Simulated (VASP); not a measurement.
TlF in VASP 6.6.1, single-point calculation

INCAR

```
ENCUT = 520
PREC = Accurate
IBRION = -1
NBANDS = 17
EDIFF = 1E-7
LCHARG = .FALSE.
NSW = 0
LREAL = .FALSE.
GGA = PE
ISIF = 2
ISMEAR = -1
SIGMA = 0.02
NELM = 3
LASPH = .TRUE.
LWAVE = .FALSE.
```

KPOINTS

```
KPOINTS created by Atomic Simulation Environment
0
Gamma
8 8 8
0 0 0
```

POSCAR

```
Tl F
 1.0000000000000000
     0.0272879304000000    2.7563566042000001    2.7563566042000001
     2.7563566042000001    0.0272879304000000    2.7563566042000001
     2.7836445346000001    2.7836445346000001    0.0000000000000000
 Tl  F
   1   1
Cartesian
  0.0000000000000000  0.0000000000000000  0.0000000000000000
  2.7836445346000001  2.7836445346000001  2.7563566042000001
```

The recommended PBE PAW datasets give the neutral cell 20 valence electrons.

Command

```
mpirun -np 1 vasp_std
```

OSZICAR

```
N       E                     dE             d eps       ncg     rms          rms(c)
DAV:   1     0.986453147190E+02    0.98645E+02   -0.11093E+04  3398   0.109E+03
DAV:   2    -0.593316812170E+01   -0.10458E+03   -0.10152E+03  3715   0.261E+02
DAV:   3    -0.866154979492E+01   -0.27284E+01   -0.27228E+01  3977   0.392E+01
   1 F= -.86615498E+01 E0= -.86615498E+01  d E =-.190076E-10
```

Standard output (part)

```
POSCAR found type information on POSCAR TlF
 POSCAR found :  2 types and       2 ions
 LDA part: xc-table for (Slater+PW92), standard interpolation
 POSCAR, INCAR and KPOINTS ok, starting setup
 WAVECAR not read
 entering main loop
|     The electronic self-consistency was not achieved in the given           |
|     number of steps (NELM). The forces and other quantities evaluated       |
|     might not be reliable so examine the results carefully. If you find     |
|     spurious results, we suggest increasing NELM, if you were close to      |
|     convergence or switching to a different ALGO or adjusting the           |
|     density mixing parameters otherwise.                                    |
```

It didn't converge.

Question: Find the fault in these files.

Answer: Too few electronic steps. It didn't converge.

Time and hardware: the VASP run behind this (2 atoms in its input) lasted 14 s of wall time on one MPI rank of Intel Xeon Platinum 8488C. The host was shared with other jobs, which can slow a run.
